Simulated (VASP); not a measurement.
# MnPSe3: cell size against the level of theory, part 3 of 4

Aim: relax MnPSe3 with several functionals and dispersion schemes, and compare the cells. The start is a computed cell from the Materials Project.

VASP 6.6.1, plane waves and PAW; the level of theory is named at each step.

So far. Step 2 (Relaxation with LDA): It ends with a largest force of 0.010 eV/Å and a pressure of -0.08 GPa. The conventional cell has a = 6.161 and c = 17.273 Å. The largest moment is 1.64 μB. Step 3 (Relaxation with PBEsol): It ends at 22.33 Å³/atom, -8.8 % from the start, with -0.01 GPa left. The conventional cell has a = 6.227 and c = 19.951 Å. The largest moment is 3.95 μB.

## Step 4: Relaxation with r2SCAN

This step: r2SCAN, spin-polarised from a ferromagnetic start; plane waves and PAW (Mn_pv, P, Se) (VASP 6.6.1).

r2SCAN adds the kinetic-energy density, costs more than a GGA and is run with LASPH.

File INCAR:

```
SYSTEM = MnPSe3
PREC = Accurate
ENCUT = 520
EDIFF = 1E-06
NELM = 100
ISMEAR = -1
SIGMA = 0.05
LREAL = .FALSE.
ALGO = Normal
METAGGA = R2SCAN
LASPH = .TRUE.
NBANDS = 56
ISPIN = 2
MAGMOM = 4 4 0 0 0 0 0 0 0 0
LMAXMIX = 4
LORBIT = 11
LWAVE = .FALSE.
LCHARG = .FALSE.
KPAR = 8
IBRION = 2
NSW = 60
ISIF = 3
EDIFFG = -0.01
```

File POSCAR:

```
MnPSe3
1.0
    3.1997804373      1.8473940968      6.9054975756
   -3.1997804373      1.8473940968      6.9054975756
    0.0000000000     -3.6947881936      6.9054975756
Mn P Se
2 2 6
Direct
    0.8323828600      0.8323828600      0.8323828600
    0.1676171400      0.1676171400      0.1676171400
    0.5535793900      0.5535793900      0.5535793900
    0.4464206100      0.4464206100      0.4464206100
    0.4151439300      0.7494138000      0.0889330100
    0.0889330100      0.4151439300      0.7494138000
    0.7494138000      0.0889330100      0.4151439300
    0.5848560700      0.2505862000      0.9110669900
    0.9110669900      0.5848560700      0.2505862000
    0.2505862000      0.9110669900      0.5848560700
```

File KPOINTS:

```
Automatic mesh
0
Gamma
4 4 4
0 0 0
```

The projector-augmented-wave data sets are Mn_pv, P and Se (PBE family, release 64).

Launch:

```console
mpirun -np 8 vasp_std
```

The log of the run:

```text
[banner, memory and clock lines left out]
running    8 mpi-ranks, on    1 nodes
[...]
[... a notice as in an earlier step ...]

 [... a notice as in an earlier step ...]

 LDA part: xc-table for (None), standard interpolation
 POSCAR, INCAR and KPOINTS ok, starting setup
[...]
entering main loop
       N       E                     dE             d eps       ncg     rms          rms(c)
DAV:   1     0.476228295658E+03    0.47623E+03   -0.34432E+04  3472   0.121E+03
DAV:   2    -0.994416987768E+02   -0.57567E+03   -0.53941E+03  3408   0.288E+02
DAV:   3    -0.151536951761E+03   -0.52095E+02   -0.51022E+02  3936   0.912E+01
DAV:   4    -0.152748400354E+03   -0.12114E+01   -0.12040E+01  3664   0.142E+01
[...]
DAV:  15    -0.138534508774E+03   -0.68225E-05   -0.11095E-05  3648   0.152E-02    0.904E-03
DAV:  16    -0.138534502506E+03    0.62688E-05   -0.11717E-06  2392   0.496E-03    0.309E-03
DAV:  17    -0.138534501721E+03    0.78489E-06   -0.24713E-07  2072   0.252E-03
[...]
3 F= -.13853460E+03 E0= -.13853459E+03  d E =-.987038E-04  mag=    10.0000
   4 F= -.13853473E+03 E0= -.13853472E+03  d E =-.125001E-03  mag=    10.0000
   5 F= -.13853500E+03 E0= -.13853499E+03  d E =-.400380E-03  mag=    10.0000
   6 F= -.13853510E+03 E0= -.13853509E+03  d E =-.499751E-03  mag=    10.0000
   7 F= -.13853514E+03 E0= -.13853513E+03  d E =-.538986E-03  mag=    10.0000
   8 F= -.13853522E+03 E0= -.13853521E+03  d E =-.800937E-04  mag=    10.0000
   9 F= -.13853544E+03 E0= -.13853543E+03  d E =-.299609E-03  mag=    10.0000
  10 F= -.13853571E+03 E0= -.13853570E+03  d E =-.570954E-03  mag=    10.0000
  11 F= -.13853559E+03 E0= -.13853558E+03  d E =-.448912E-03  mag=    10.0000
  12 F= -.13853577E+03 E0= -.13853576E+03  d E =-.628670E-03  mag=    10.0000
  13 F= -.13853585E+03 E0= -.13853584E+03  d E =-.798359E-04  mag=    10.0000
  14 F= -.13853600E+03 E0= -.13853599E+03  d E =-.228065E-03  mag=    10.0000
  15 F= -.13853601E+03 E0= -.13853600E+03  d E =-.237788E-03  mag=    10.0000
  16 F= -.13853604E+03 E0= -.13853604E+03  d E =-.388193E-04  mag=    10.0000
 trial-energy change:   -0.000039  1 .order   -0.000037   -0.000061   -0.000014
 step:   0.8738(harm=  0.8738)  dis= 0.00075  next Energy=  -138.536045 (dE=-0.391E-04)
 reached required accuracy - stopping structural energy minimisation
```

It took 30 min on 8 MPI ranks of Intel Xeon 6975P-C (Granite Rapids), shared host; peak memory 8 GiB; 3.9 h of CPU time.

OUTCAR, selected parts (step 4):

```text
  Total       -0.0138879     -0.0138879      0.0164379     -0.0000018      0.0000000      0.0000000
  in kB       -0.0898528     -0.0898528      0.1063507     -0.0000120      0.0000000      0.0000000
  external PRESSURE =      -0.0244516 kB  Pullay stress =       0.0000000 kB

 POSITION                                       TOTAL-FORCE (eV/Angst)
 -----------------------------------------------------------------------------------
     -0.00000      0.00000     17.43143         0.000000      0.000000     -0.005725
     -0.00000      0.00000      3.50173        -0.000000      0.000000      0.005725
     -0.00000      0.00000     11.57649         0.000000      0.000000     -0.002410
     -0.00000      0.00000      9.35667        -0.000000      0.000000      0.002410
     -1.06739      1.82435      8.76479         0.003080      0.003476     -0.002371
     -1.04624     -1.83656      8.76479        -0.004550      0.000930     -0.002371
      2.11363      0.01221      8.76479         0.001470     -0.004405     -0.002371
      1.06739     -1.82435     12.16837        -0.003080     -0.003476      0.002371
      1.04624      1.83656     12.16837         0.004550     -0.000930      0.002371
     -2.11363     -0.01221     12.16837        -0.001470      0.004405      0.002371
 -----------------------------------------------------------------------------------
    total drift:                                0.000000     -0.000000      0.000000

  FREE ENERGIE OF THE ION-ELECTRON SYSTEM (eV)
  ---------------------------------------------------
  free  energy   TOTEN  =      -138.5360446870 eV

  energy  without entropy=     -138.5360289490  energy(sigma->0) =     -138.53603682

 magnetization (x)
# of ion       s       p       d       tot
------------------------------------------
    1        0.037   0.028   4.365   4.429
    2        0.037   0.028   4.365   4.429
    3        0.003   0.022   0.000   0.025
    4        0.003   0.022   0.000   0.025
    5        0.009   0.037   0.005   0.050
    6        0.009   0.037   0.005   0.050
    7        0.009   0.037   0.005   0.050
    8        0.009   0.037   0.005   0.050
    9        0.009   0.037   0.005   0.050
   10        0.009   0.037   0.005   0.050
--------------------------------------------------
tot          0.132   0.320   8.756   9.208

[... 2 parts as in an earlier step ...]

[... 2 further parts left out ...]
[key lines of the parts left out:]
E-fermi :   3.6252
```

The gap is read on the k-mesh alone, so it is an upper bound where the band edges lie off the mesh. The bonds form layers, held to each other by dispersion, which r2SCAN holds only at short range, so the spacing between them may come out too wide. Direct gaps are counted within one spin. The valence top and the conduction bottom belong to opposite spins.

Relaxation path:

| step | energy less that of the first step (eV) | largest force (eV/Å) | pressure (GPa) | volume (Å³) |
| --- | --- | --- | --- | --- |
| 1 | 0.0000 | 0.0100 | 0.08 | 244.92 |
| 2 | -0.0001 | 0.0208 | -0.02 | 245.35 |
| 3 | -0.0001 | 0.0230 | -0.04 | 245.41 |
| 4 | -0.0002 | 0.0207 | -0.04 | 245.53 |
| 5 | -0.0005 | 0.0401 | -0.02 | 245.88 |
| 6 | -0.0006 | 0.0860 | 0.00 | 246.57 |
| 7 | -0.0006 | 0.0716 | 0.00 | 246.36 |
| 8 | -0.0007 | 0.0656 | -0.01 | 246.44 |
| 9 | -0.0009 | 0.0462 | -0.01 | 246.67 |
| 10 | -0.0012 | 0.0209 | -0.02 | 247.14 |
| 11 | -0.0011 | 0.0725 | -0.04 | 248.09 |
| 12 | -0.0013 | 0.0216 | -0.03 | 247.48 |
| 13 | -0.0013 | 0.0170 | -0.01 | 247.49 |
| 14 | -0.0015 | 0.0116 | 0.03 | 247.51 |
| 15 | -0.0015 | 0.0120 | 0.03 | 247.51 |
| 16 | -0.0015 | 0.0057 | 0.00 | 247.64 |

| conventional cell, symmetrised | before | after | change |
| --- | --- | --- | --- |
| a (Å) | 6.400 | 6.402 | +0.0 % |
| b (Å) | 6.400 | 6.402 | +0.0 % |
| c (Å) | 20.716 | 20.933 | +1.0 % |
| volume (Å³/atom) | 24.49 | 24.76 | +1.1 % |

The atoms that moved most (Å, as changes of fractional coordinates times the final cell):

| atom | dx | dy | dz | length |
| --- | --- | --- | --- | --- |
| Se5 | 0.003 | 0.001 | 0.018 | 0.018 |
| Se8 | -0.003 | -0.001 | -0.018 | 0.018 |
| Se7 | 0.000 | -0.003 | 0.018 | 0.018 |
| Se10 | 0.000 | 0.003 | -0.018 | 0.018 |
| Se6 | -0.002 | 0.002 | 0.018 | 0.018 |
| Se9 | 0.002 | -0.002 | -0.018 | 0.018 |
| P3 | 0.000 | 0.000 | -0.012 | 0.012 |
| P4 | 0.000 | 0.000 | 0.012 | 0.012 |

Final coordinates:

```
Mn P Se
1.0
     3.20078    1.84797    6.97772
    -3.20078    1.84797    6.97772
     0.00000   -3.69595    6.97772
Mn P Se
2 2 6
Cartesian
  0.0000 0.0000 17.4314
  0.0000 0.0000 3.5017
  0.0000 0.0000 11.5765
  0.0000 0.0000 9.3567
  -1.0674 1.8244 8.7648
  -1.0462 -1.8366 8.7648
  2.1136 0.0122 8.7648
  1.0674 -1.8244 12.1684
  1.0462 1.8366 12.1684
  -2.1136 -0.0122 12.1684
```

It ends at 24.76 Å³/atom, +1.1 % from the start, with 0.00 GPa left. The conventional cell has a = 6.402 and c = 20.933 Å. The largest moment is 4.43 μB.

## Step 5: Relaxation with r2SCAN + rVV10

This step: r2SCAN with rVV10, spin-polarised from a ferromagnetic start; plane waves and PAW (Mn_pv, P, Se) (VASP 6.6.1).

LUSE_VDW switches on a nonlocal correlation term for dispersion.

INCAR, as its differences from that of step 4:

```diff
@@ -10,2 +10,6 @@
 METAGGA = R2SCAN
+LUSE_VDW = .TRUE.
+IVDW_NL = 2
+BPARAM = 11.95
+CPARAM = 0.0093
 LASPH = .TRUE.
```

POSCAR is that of step 4.

KPOINTS is that of step 4.

Launch:

```console
mpirun -np 8 vasp_std
```

The log of the run:

```text
[banner, memory and clock lines left out]
running    8 mpi-ranks, on    1 nodes
[...]
[... a notice as in an earlier step ...]

|                                                                             |
|               ----> ADVICE to this user running VASP <----                  |
|                                                                             |
|     You have switched on vdW-DFT.                                           |
|     This routine was written and supplied by Jiri Klimes. We recommend      |
|     that you carefully read and cite the following publications:            |
|       J. Klimes, D.R. Bowler, A. Michelides                                 |
|          J. Phys.: Cond Matt. 22 022201 (2010)                              |
|       J. Klimes, D.R. Bowler, A. Michelides                                 |
|          Phys. Rev. B. 83, 195131 (2011)                                    |
|     and references therein.                                                 |
|                                                                             |

 [... a notice as in an earlier step ...]

 LDA part: xc-table for (None), standard interpolation
 POSCAR, INCAR and KPOINTS ok, starting setup
[...]
entering main loop
       N       E                     dE             d eps       ncg     rms          rms(c)
Total rVV10 correction in eV:      1.7883655    82.5609973
Total rVV10 correction in eV:      1.7883655    82.5609973
Total rVV10 correction in eV:      1.7883655    82.5609973
Total rVV10 correction in eV:      1.7883655    82.5609973
Total rVV10 correction in eV:      1.7883655    82.5609973
Total rVV10 correction in eV:      1.7883655    82.5609973
Total rVV10 correction in eV:      1.7883655    82.5609973
Total rVV10 correction in eV:      1.7883655    82.5609973
DAV:   1     0.476912978073E+03    0.47691E+03   -0.34395E+04  3472   0.121E+03
DAV:   2    -0.977088227612E+02   -0.57462E+03   -0.53838E+03  3408   0.288E+02
DAV:   3    -0.149750606238E+03   -0.52042E+02   -0.50958E+02  3936   0.911E+01
DAV:   4    -0.150963092237E+03   -0.12125E+01   -0.12049E+01  3664   0.142E+01
DAV:   5    -0.150980668444E+03   -0.17576E-01   -0.17568E-01  3824   0.191E+00    0.191E+01
Total rVV10 correction in eV:      1.7933789    82.5609974
Total rVV10 correction in eV:      1.7933789    82.5609974
Total rVV10 correction in eV:      1.7933789    82.5609974
Total rVV10 correction in eV:      1.7933789    82.5609974
Total rVV10 correction in eV:      1.7933789    82.5609974
Total rVV10 correction in eV:      1.7933789    82.5609974
Total rVV10 correction in eV:      1.7933789    82.5609974
Total rVV10 correction in eV:      1.7933789    82.5609974
DAV:   6    -0.136840757006E+03    0.14140E+02   -0.27891E+01  3448   0.373E+01    0.234E+01
[...]
DAV:   2    -0.136702268673E+03    0.66247E-01   -0.62943E-01  3480   0.653E+00    0.280E+00
Total rVV10 correction in eV:      1.8021792    82.5609967
Total rVV10 correction in eV:      1.8021792    82.5609967
Total rVV10 correction in eV:      1.8021792    82.5609967
Total rVV10 correction in eV:      1.8021792    82.5609967
Total rVV10 correction in eV:      1.8021792    82.5609967
Total rVV10 correction in eV:      1.8021792    82.5609967
Total rVV10 correction in eV:      1.8021792    82.5609967
Total rVV10 correction in eV:      1.8021792    82.5609967
DAV:   3    -0.136708381601E+03   -0.61129E-02   -0.43226E-02  3624   0.106E+00    0.733E-01
Total rVV10 correction in eV:      1.8001546    82.5609967
Total rVV10 correction in eV:      1.8001546    82.5609967
Total rVV10 correction in eV:      1.8001546    82.5609967
Total rVV10 correction in eV:      1.8001546    82.5609967
Total rVV10 correction in eV:      1.8001546    82.5609967
Total rVV10 correction in eV:      1.8001546    82.5609967
Total rVV10 correction in eV:      1.8001546    82.5609967
Total rVV10 correction in eV:      1.8001546    82.5609967
DAV:   4    -0.136702222919E+03    0.61587E-02   -0.71142E-03  3760   0.506E-01    0.405E-01
Total rVV10 correction in eV:      1.7980256    82.5609967
Total rVV10 correction in eV:      1.7980256    82.5609967
Total rVV10 correction in eV:      1.7980256    82.5609967
Total rVV10 correction in eV:      1.7980256    82.5609967
Total rVV10 correction in eV:      1.7980256    82.5609967
Total rVV10 correction in eV:      1.7980256    82.5609967
Total rVV10 correction in eV:      1.7980256    82.5609967
Total rVV10 correction in eV:      1.7980256    82.5609967
DAV:   5    -0.136700021278E+03    0.22016E-02   -0.70728E-03  3616   0.343E-01    0.180E-01
 hard stop encountered!  aborting job ...
|                                                                             |
|           W    W    AA    RRRRR   N    N  II  N    N   GGGG   !!!           |
|           W    W   A  A   R    R  NN   N  II  NN   N  G    G  !!!           |
|           W    W  A    A  R    R  N N  N  II  N N  N  G       !!!           |
|           W WW W  AAAAAA  RRRRR   N  N N  II  N  N N  G  GGG   !            |
|           WW  WW  A    A  R   R   N   NN  II  N   NN  G    G                |
|           W    W  A    A  R    R  N    N  II  N    N   GGGG   !!!           |
|                                                                             |
|     The electronic self-consistency was not achieved in the given           |
|     number of steps (NELM). The forces and other quantities evaluated       |
|     might not be reliable so examine the results carefully. If you find     |
|     spurious results, we suggest increasing NELM, if you were close to      |
|     convergence or switching to a different ALGO or adjusting the           |
|     density mixing parameters otherwise.                                    |
|                                                                             |

 soft stop encountered!  aborting job ...
Total rVV10 correction in eV:      1.7977792    82.5609967
Total rVV10 correction in eV:      1.7977792    82.5609967
Total rVV10 correction in eV:      1.7977792    82.5609967
Total rVV10 correction in eV:      1.7977792    82.5609967
Total rVV10 correction in eV:      1.7977792    82.5609967
Total rVV10 correction in eV:      1.7977792    82.5609967
Total rVV10 correction in eV:      1.7977792    82.5609967
Total rVV10 correction in eV:      1.7977792    82.5609967
```

The job ended after 49 min (8 MPI ranks).

The run was stopped at its time limit, by a STOPCAR file.

By then 8 ionic steps had been finished.

More ranks or a longer limit would be the way on, or going on from the last geometry.

## Step 6: Relaxation with AM05

This step: AM05, spin-polarised from a ferromagnetic start; plane waves and PAW (Mn_pv, P, Se) (VASP 6.6.1).

AM05 is built from the electron gas and the surface model, and does well on lattice constants.

INCAR, as its differences from that of step 5:

```diff
@@ -9,8 +9,3 @@
 ALGO = Normal
-METAGGA = R2SCAN
-LUSE_VDW = .TRUE.
-IVDW_NL = 2
-BPARAM = 11.95
-CPARAM = 0.0093
-LASPH = .TRUE.
+GGA = AM
 NBANDS = 56
@@ -18,2 +13,3 @@
 MAGMOM = 4 4 0 0 0 0 0 0 0 0
+LASPH = .TRUE.
 LMAXMIX = 4
```

POSCAR is that of step 5.

KPOINTS is that of step 5.

Launch:

```console
mpirun -np 8 vasp_std
```

The log of the run:

```text
[... set-up lines as in an earlier step ...]
 entering main loop
       N       E                     dE             d eps       ncg     rms          rms(c)
DAV:   1     0.552906173434E+03    0.55291E+03   -0.33649E+04  3472   0.118E+03
DAV:   2    -0.426439829392E+01   -0.55717E+03   -0.52187E+03  3432   0.280E+02
DAV:   3    -0.546624898542E+02   -0.50398E+02   -0.49253E+02  3896   0.883E+01
DAV:   4    -0.558787177729E+02   -0.12162E+01   -0.12091E+01  3680   0.140E+01
[...]
DAV:  15    -0.535877421189E+02   -0.14838E-04   -0.16070E-05  3504   0.182E-02    0.913E-03
DAV:  16    -0.535877454945E+02   -0.33756E-05   -0.30260E-06  3560   0.771E-03    0.399E-03
DAV:  17    -0.535877461450E+02   -0.65049E-06   -0.68037E-07  2416   0.431E-03
   1 F= -.53587746E+02 E0= -.53581765E+02  d E =-.535877E+02  mag=     9.9396
[... from here on, the cycles between the ionic steps are left out ...]
   2 F= -.53625210E+02 E0= -.53612905E+02  d E =-.374638E-01  mag=     9.8293
   3 F= -.53637326E+02 E0= -.53615415E+02  d E =-.495796E-01  mag=     9.4498
   5 F= -.53703375E+02 E0= -.53682621E+02  d E =-.660489E-01  mag=     8.9048
   7 F= -.53704931E+02 E0= -.53684915E+02  d E =-.676057E-01  mag=     8.8886
   9 F= -.53710336E+02 E0= -.53690538E+02  d E =-.540504E-02  mag=     8.8830
  11 F= -.53714028E+02 E0= -.53694038E+02  d E =-.369174E-02  mag=     8.8883
  13 F= -.53715458E+02 E0= -.53695429E+02  d E =-.124148E-02  mag=     8.8897
  15 F= -.53718458E+02 E0= -.53698486E+02  d E =-.153659E-02  mag=     8.8882
  17 F= -.53726991E+02 E0= -.53706894E+02  d E =-.100699E-01  mag=     8.8882
  19 F= -.53727848E+02 E0= -.53707717E+02  d E =-.109269E-01  mag=     8.8879
  21 F= -.53730965E+02 E0= -.53710763E+02  d E =-.311705E-02  mag=     8.8871
  23 F= -.53733846E+02 E0= -.53713523E+02  d E =-.102243E-02  mag=     8.8865
  25 F= -.53738752E+02 E0= -.53718263E+02  d E =-.592785E-02  mag=     8.8909
  26 F= -.53738821E+02 E0= -.53718311E+02  d E =-.599781E-02  mag=     8.8916
[...]
hard stop encountered!  aborting job ...
[...]
soft stop encountered!  aborting job ...
  27 F= -.53775265E+02 E0= -.53755236E+02  d E =-.400563E-01  mag=     8.8927
 deleting file STOPCAR
```

It took 24 min on 8 MPI ranks; peak memory 7.4 GiB.

The run was stopped at its time limit, by a STOPCAR file.

By then 26 ionic steps had been finished.

More ranks or a longer limit would be the way on, or going on from the last geometry.

(Continued in part 4 of 4.)

[Lines on the potential files, build, host, timing and source positions are cut from VASP's logs without a mark.]

[Logs are printed without paths, hosts, clocks, repeated set-up lines and the standing remarks that a program may print on its own settings, such as how far it seeks lower states.]

[Hosts, paths, dates, database ids (printed as entryN), source tags and the programs' standing remarks are cut or masked in the printed files.]

[A measured line is paired with the nearest computed mode of its activity, which favours agreement.]

[In band tables of VASP the shares of atoms and orbitals are scaled to a sum of 1 inside the atoms' spheres.]
